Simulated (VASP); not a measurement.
# LiB18N18 (a cell with a defect) in VASP: notebook

LiB18N18 (a cell with a defect) is run at these levels: PBE; tasks: single point.

Everything below comes from runs of VASP 6.6.1. Logs are shortened: lines on timing, memory, paths and dates and some standing lists are left out, and cuts for length are marked.

## Step 1: The cell of the first run

The cell holds a defect, 37 atoms: a = 7.465 Å, b = 7.465 Å, c = 6.495 Å, α = 90.00°, β = 90.00°, γ = 120.00°.

## Step 2: Single point, PBE

Input file INCAR:

```
SYSTEM = LiB18N18
  PREC = Accurate
  ENCUT = 520
  EDIFF = 1E-6
  ISMEAR = -1
  SIGMA = 0.01
  LREAL = Auto
  LASPH = .True.
  NELM = 80
  ALGO = Normal
  ISIF = 2
  LWAVE = .False.
  LCHARG = .False.
  GGA = PE
  NBANDS = 98
  NELECT = 146.0
```

Input file KPOINTS:

```
Automatic mesh
0
Gamma
  1 1 1
  0.25 0.25 0.25
```

Input file POSCAR:

```
LiB18N18
1.0
    7.4650312809      0.0000000000      0.0000000000
   -3.7325156404      6.4649067293      0.0000000000
    0.0000000000      0.0000000000      6.4954828800
B N Li
18 18 1
Direct
    0.1119403775      0.2217070443      0.2402870531
    0.2221090737      0.1114410317      0.7609394343
    0.1119440852      0.5554083839      0.2408537328
    0.2209450943      0.4440188450      0.7523401152
    0.1131300651      0.8891558025      0.2489846841
    0.2221487190      0.7777936198      0.7602982628
    0.4445090140      0.2205290585      0.2488401310
    0.5558325096      0.1114891212      0.7603674369
    0.4422844649      0.5536570990      0.2327153694
    0.5540412266      0.4417740346      0.7684602073
    0.4446170783      0.8890286742      0.2491002873
    0.5542333041      0.7794056469      0.7681658939
    0.7782814145      0.2216930667      0.2408695696
    0.8895773045      0.1126427099      0.7523986965
    0.7798910790      0.5538158339      0.2331205120
    0.8894689157      0.4441393911      0.7520411231
    0.7800292718      0.8914012118      0.2328848262
    0.8917987410      0.7795285617      0.7683141230
    0.1115013049      0.2220186160      0.7524450731
    0.2225697327      0.1111546291      0.2488627116
    0.1115186432      0.5554444630      0.7514374855
    0.2219849510      0.4441417140      0.2363532930
    0.1120821425      0.8890047536      0.7647066764
    0.2225671173      0.7777271796      0.2497469886
    0.4445297443      0.2214858811      0.7647929466
    0.5559282543      0.1110186650      0.2496649819
    0.4456816475      0.5558442997      0.7572533556
    0.5563200336      0.4452501489      0.2439064970
    0.4445637797      0.8890683507      0.7639134982
    0.5564104804      0.7772984492      0.2441529275
    0.7781798538      0.2221538277      0.7515133075
    0.8895224020      0.1116550960      0.2365612069
    0.7776369832      0.5558531187      0.7568960634
    0.8895066166      0.4441020008      0.2372218343
    0.7777620364      0.8879288994      0.7574069501
    0.8884181401      0.7773383251      0.2440843534
    0.6663375847      0.6659592459      0.5006172958
```

Potentials or basis: VASP PAW PBE potentials, release 64 (B, N, Li_sv).

Command:

```console
cat potpaw_PBE.64/B/POTCAR potpaw_PBE.64/N/POTCAR potpaw_PBE.64/Li_sv/POTCAR > POTCAR
mpirun -np 1 vasp_std > vasp.out
```

OUTCAR:

```text
SYSTEM = LiB18N18
   PREC = Accurate
   ENCUT = 520
   EDIFF = 1E-6
   ISMEAR = -1
   LREAL = Auto
   LASPH = .True.
   NELM = 80
   ISIF = 2
   GGA = PE
   NELECT = 146.0

 ion  position               nearest neighbor table
   1  0.112  0.222  0.240-  20 1.43  32 1.44  22 1.44
   2  0.222  0.111  0.761-  19 1.43  25 1.44  23 1.44
   3  0.112  0.555  0.241-  22 1.43  34 1.44  24 1.44
   4  0.221  0.444  0.752-  21 1.43  19 1.44  27 1.45
   5  0.113  0.889  0.249-  24 1.43  20 1.44  36 1.45
   6  0.222  0.778  0.760-  23 1.43  29 1.44  21 1.44
   7  0.445  0.221  0.249-  26 1.43  20 1.43  28 1.45
   8  0.556  0.111  0.760-  25 1.43  29 1.44  31 1.44
   9  0.442  0.554  0.233-  22 1.42  28 1.44  30 1.45  37 2.26
  10  0.554  0.442  0.768-  25 1.42  27 1.44  33 1.45  37 2.26
  11  0.445  0.889  0.249-  26 1.44  24 1.44  30 1.45
  12  0.554  0.779  0.768-  29 1.42  35 1.45  27 1.45  37 2.27
  13  0.778  0.222  0.241-  32 1.43  34 1.44  26 1.44
  14  0.890  0.113  0.752-  31 1.43  19 1.43  35 1.45
  15  0.780  0.554  0.233-  34 1.42  36 1.45  28 1.45  37 2.27
  16  0.889  0.444  0.752-  31 1.44  21 1.44  33 1.45
  17  0.780  0.891  0.233-  32 1.42  36 1.44  30 1.45  37 2.27
  18  0.892  0.780  0.768-  23 1.42  35 1.44  33 1.45  37 2.27
  19  0.112  0.222  0.752-   2 1.43  14 1.43   4 1.44
  20  0.223  0.111  0.249-   1 1.43   7 1.43   5 1.44
  21  0.112  0.555  0.751-   4 1.43  16 1.44   6 1.44
  22  0.222  0.444  0.236-   9 1.42   3 1.43   1 1.44
  23  0.112  0.889  0.765-  18 1.42   6 1.43   2 1.44
  24  0.223  0.778  0.250-   5 1.43  11 1.44   3 1.44
[... 10 lines left out ...]
  35  0.778  0.888  0.757-  18 1.44  12 1.45  14 1.45
  36  0.888  0.777  0.244-  17 1.44  15 1.45   5 1.45
  37  0.666  0.666  0.501-   9 2.26  10 2.26  12 2.27  15 2.27  18 2.27  17 2.27

  LATTYP: Found a hexagonal cell.
 ALAT       =     7.4650312809
 C/A-ratio  =     0.8701213211

  Lattice vectors:

 A1 = (   7.4650312809,   0.0000000000,   0.0000000000)
 A2 = (  -3.7325156404,   6.4649067293,   0.0000000000)
 A3 = (   0.0000000000,   0.0000000000,   6.4954828800)

Analysis of symmetry for initial positions (statically):
=====================================================================
 Subroutine PRICEL returns:
 Original cell was already a primitive cell.

 Routine SETGRP: Setting up the symmetry group for a
 hexagonal supercell.

 Subroutine GETGRP returns: Found  1 space group operations
 (whereof  1 operations were pure point group operations)
 out of a pool of 24 trial point group operations.

The static configuration has the point symmetry C_1 .

Analysis of symmetry for dynamics (positions and initial velocities):
=====================================================================
 Subroutine PRICEL returns:
 Original cell was already a primitive cell.

 Routine SETGRP: Setting up the symmetry group for a
 hexagonal supercell.

 Subroutine GETGRP returns: Found  1 space group operations
 (whereof  1 operations were pure point group operations)
 out of a pool of 24 trial point group operations.

The dynamic configuration has the point symmetry C_1 .

 Subroutine INISYM returns: Found  1 space group operations
 (whereof  1 operations are pure point group operations),
 and found     1 'primitive' translations

----------------------------------------------------------------------------------------

                                     Primitive cell

  volume of cell :     313.4768

  direct lattice vectors                    reciprocal lattice vectors
     7.465031281  0.000000000  0.000000000     0.133957912  0.077340636  0.000000000
    -3.732515640  6.464906729  0.000000000     0.000000000  0.154681273  0.000000000
     0.000000000  0.000000000  6.495482880     0.000000000  0.000000000  0.153953142

  length of vectors
     7.465031281  7.465031281  6.495482880     0.154681273  0.154681273  0.153953142

  position of ions in fractional coordinates (direct lattice)
     0.111940377  0.221707044  0.240287053
     0.222109074  0.111441032  0.760939434
     0.111944085  0.555408384  0.240853733
     0.220945094  0.444018845  0.752340115
     0.113130065  0.889155802  0.248984684
     0.222148719  0.777793620  0.760298263
[... 29 lines left out ...]
     0.888418140  0.777338325  0.244084353
     0.666337585  0.665959246  0.500617296

  ion indices of the primitive-cell ions
   primitive index   ion index
                 1           1
                 2           2
                 3           3
                 4           4
                 5           5
                 6           6
[... 29 lines left out ...]
                36          36
                37          37

----------------------------------------------------------------------------------------

 KPOINTS: Automatic mesh

Automatic generation of k-mesh.
 Grid dimensions read from file:
 generate k-points for:    1    1    1

 Generating k-lattice:

  Cartesian coordinates                     Fractional coordinates (reciprocal lattice)
     0.133957912  0.077340636  0.000000000     1.000000000  0.000000000  0.000000000
     0.000000000  0.154681273  0.000000000     0.000000000  1.000000000  0.000000000
     0.000000000  0.000000000  0.153953142     0.000000000  0.000000000  1.000000000

  Length of vectors
     0.154681273  0.154681273  0.153953142

  Shift w.r.t. Gamma in fractional coordinates (k-lattice)
     0.250000000  0.250000000  0.250000000

 Subroutine IBZKPT returns following result:
 ===========================================

 Found      6 irreducible k-points:

 Following reciprocal coordinates:
            Coordinates               Weight
  0.250000  0.250000  0.250000      2.000000
 -0.250000  0.500000  0.250000      2.000000
  0.500000  0.250000  0.250000      2.000000
 -0.250000 -0.250000  0.250000      2.000000
  0.250000  0.500000  0.250000      2.000000
  0.500000 -0.250000  0.250000      2.000000
   k-points           NKPTS =      6   k-points in BZ     NKDIM =      6   number of bands    NBANDS=     98
   number of dos      NEDOS =    301   number of ions     NIONS =     37
   total plane-waves  NPLWV = 150528
   dimension x,y,z NGX =    56 NGY =   56 NGZ =   48
   dimension x,y,z NGXF=   112 NGYF=  112 NGZF=   96
   ions per type =              18  18   1
   NGX,Y,Z   is equivalent  to a cutoff of  12.47, 12.47, 12.29 a.u.
   NGXF,Y,Z  is equivalent  to a cutoff of  24.94, 24.94, 24.57 a.u.
 SYSTEM =  LiB18N18
   PREC   = accura    normal or accurate (medium, high low for compatibility)
   ISTART =      0    job   : 0-new  1-cont  2-samecut
   ICHARG =      2    charge: 1-file 2-atom 10-const
   ISPIN  =      1    spin polarized calculation?
   LNONCOLLINEAR =      F non collinear calculations
   LSORBIT =      F    spin-orbit coupling
   LASPH  =      T    aspherical Exc in radial PAW
   ENCUT  =  520.0 eV  38.22 Ry    6.18 a.u.  13.88 13.88 12.08*2*pi/ulx,y,z
   NELM   =     80;   NELMIN=  2; NELMDL= -5     # of ELM steps
   EDIFF  = 0.1E-05   stopping-criterion for ELM
   LREAL  =      T    real-space projection
   EDIFFG = 0.1E-04   stopping-criterion for IOM
   NSW    =      0    number of steps for IOM
   IBRION =     -1    ionic relax: 0-MD 1-quasi-New 2-CG
   NFREE  =      0    steps in history (QN), initial steepest desc. (CG)
   ISIF   =      2    stress and relaxation
   ISYM   =      2    0-nonsym 1-usesym 2-fastsym
   POTIM  = 0.5000    time-step for ionic-motion
   TEBEG  =    0.0;   TEEND  =   0.0 temperature during run
   PSTRESS=    0.0 pullay stress
   NELECT =     146.0000    total number of electrons
   NUPDOWN=      -1.0000    fix difference up-down
   EMIN   =  10.00;   EMAX   =-10.00  energy-range for DOS
   EFERMI =   0.00;   METHOD = LEGACY
   ISMEAR =    -1;   SIGMA  =   0.01  broadening in eV -4-tet -1-fermi 0-gaus
   EFERMI_NEDOS =   21; number of points for ismear=-14 and -15
   IALGO  =     38    algorithm
   IMIX   =      4    mixing-type and parameters
     AMIX     =   0.40;   BMIX     =  1.00
     AMIX_MAG =   1.60;   BMIX_MAG =  1.00
  volume/ion in A,a.u.               =       8.47        57.17
  Fermi-wavevector in a.u.,A,eV,Ry     =   1.268987  2.398039 21.909859  1.610329
  Thomas-Fermi vector in A             =   2.402053
   LORBIT       =      0    0 simple, 1 ext, 2 COOP (PROOUT), +10 PAW based schemes
   GGA     = PE    functional components
   LHFCALC =     F    Hartree Fock is set to
   AEXX    =    0.0000 exact exchange contribution
   IVDW    =     0    specifies the selected vdW correction
   LEPSILON=     F    determine dielectric tensor
   LRPA    =     F    only Hartree local field effects (RPA)
 non-spin polarized calculation
  energy-cutoff  :      520.00
  volume of cell :      313.48
 maximum number of plane-waves:      8452
   NGX = 27   NGY = 27   NGZ = 25

 number of electron     145.9999998 magnetization

 Free energy of the ion-electron system (eV)
  ---------------------------------------------------
  ext. energy  EPLUGINS =         0.00000000
  ---------------------------------------------------
  free energy    TOTEN  =      -323.53917939 eV

  energy without entropy =     -323.53917939  energy(sigma->0) =     -323.53917939

 E-fermi :   2.8268     XC(G=0): -10.3179

 val. band max:        2.4648878473   @ k =   0.2500   0.2500   0.2500
 cond. band min:       7.1788146756   @ k =   0.2500   0.2500   0.2500
 fundamental gap:      4.7139268283
 Fermi energy:         2.8268248760

 k-point     1 :       0.2500    0.2500    0.2500
  band No.  band energies     occupation
      1     -41.9587      2.00000
      2     -14.8050      2.00000
      3     -14.5744      2.00000
      4     -14.3042      2.00000
      5     -14.1685      2.00000
      6     -14.0825      2.00000
[... 77 lines left out ...]
     84       9.4899      0.00000
     85       9.8016      0.00000

 k-point     2 :      -0.2500    0.5000    0.2500
  band No.  band energies     occupation
      1     -41.9587      2.00000
      2     -14.8062      2.00000
      3     -14.5755      2.00000
      4     -14.3016      2.00000
      5     -14.1703      2.00000
      6     -14.0807      2.00000
[... 341 lines left out ...]
     84       9.4982      0.00000
     85       9.8218      0.00000

 k-point     6 :       0.5000   -0.2500    0.2500
  band No.  band energies     occupation
      1     -41.9587      2.00000
      2     -14.8062      2.00000
      3     -14.5755      2.00000
      4     -14.3014      2.00000
      5     -14.1705      2.00000
      6     -14.0805      2.00000
[... 77 lines left out ...]
     84       9.4981      0.00000
     85       9.8223      0.00000
 [bands above 85 left out]

------------------------ aborting loop because EDIFF is reached ----------------------------------------

  FORCE on cell =-STRESS in cart. coord.  units (eV):
  Direction    XX          YY          ZZ          XY          YZ          ZX
  --------------------------------------------------------------------------------------
  -------------------------------------------------------------------------------------
  Total       17.7646136     16.5001148      1.3351157     -1.0853802     -0.0272123      0.0507193
  in kB       90.7948073     84.3319629      6.8237665     -5.5473701     -0.1390818      0.2592258
  external PRESSURE =      60.6501789 kB  Pullay stress =       0.0000000 kB

 VOLUME and BASIS-vectors are now :
 -----------------------------------------------------------------------------
  energy-cutoff  :      520.00
  volume of cell :      313.48
      direct lattice vectors                 reciprocal lattice vectors
     7.465031281  0.000000000  0.000000000     0.133957912  0.077340636  0.000000000
    -3.732515640  6.464906729  0.000000000     0.000000000  0.154681273  0.000000000
     0.000000000  0.000000000  6.495482880     0.000000000  0.000000000  0.153953142

 POSITION                                       TOTAL-FORCE (eV/Angst)
 -----------------------------------------------------------------------------------
      0.00811      1.43332      1.56078        -0.190168      0.112868     -0.001963
      1.24210      0.72046      4.94267         0.192324     -0.114350      0.005506
     -1.23740      3.59066      1.56446        -0.188257      0.102221      0.008852
     -0.00795      2.87054      4.88681         0.186994     -0.103804      0.003570
     -2.47427      5.74831      1.61728        -0.185415      0.103316     -0.005326
     -1.24478      5.02836      4.93850         0.188537     -0.113253     -0.011543
[... 29 lines left out ...]
      3.73064      5.02542      1.58545         0.167351     -0.093115      0.011475
      2.48853      4.30536      3.25175         0.004583      0.007303      0.000670
 -----------------------------------------------------------------------------------
    total drift:                               -0.007821     -0.008371      0.001108

  FREE ENERGIE OF THE ION-ELECTRON SYSTEM (eV)
  ---------------------------------------------------
  free  energy   TOTEN  =      -323.5391793946 eV

  energy  without entropy=     -323.5391793946  energy(sigma->0) =     -323.53917939
```

Run time: 3.5 min. Hardware: 1 thread of Intel Xeon 6975P-C (Granite Rapids), shared host; peak memory 0.42 GiB.

Results:

* Free energy: -323.5392 eV
* Largest force: 0.231 eV/Å

Forces in eV/Å, atoms in the order of the input:
```
B   -0.190  0.113 -0.002
B    0.192 -0.114  0.006
B   -0.188  0.102  0.009
B    0.187 -0.104  0.004
B   -0.185  0.103 -0.005
B    0.189 -0.113 -0.012
B   -0.167  0.106 -0.003
B    0.187 -0.108 -0.012
B   -0.190  0.107 -0.005
B    0.188 -0.110  0.001
B   -0.199  0.109  0.011
B    0.142 -0.084 -0.004
B   -0.194  0.105  0.009
B    0.169 -0.110  0.004
B   -0.145  0.080  0.004
B    0.196 -0.108 -0.011
B   -0.180  0.098  0.003
B    0.183 -0.117  0.002
N   -0.182  0.121 -0.023
N    0.186 -0.120  0.021
N   -0.201  0.113  0.010
N    0.184 -0.109 -0.002
N   -0.187  0.117  0.002
N    0.199 -0.108 -0.008
N   -0.186  0.106  0.004
N    0.183 -0.096 -0.008
N   -0.176  0.094 -0.011
N    0.170 -0.097  0.014
N   -0.169  0.099  0.017
N    0.178 -0.116 -0.007
N   -0.190  0.097  0.009
N    0.191 -0.097 -0.005
N   -0.174  0.118  0.011
N    0.177 -0.093 -0.013
N   -0.169  0.100 -0.018
N    0.167 -0.093  0.011
Li   0.005  0.007  0.001
```

Caveat: the cell carries a net charge on a neutralising background, which shifts energy and pressure; the cell is charged against a uniform background, so pressure and absolute levels hang on convention; the cutoff is under 1.25 times the usual one of these potentials, so pressure, stress and relaxed cells hold a basis-set (Pulay) error.

(Continued in part 2 of 3.)
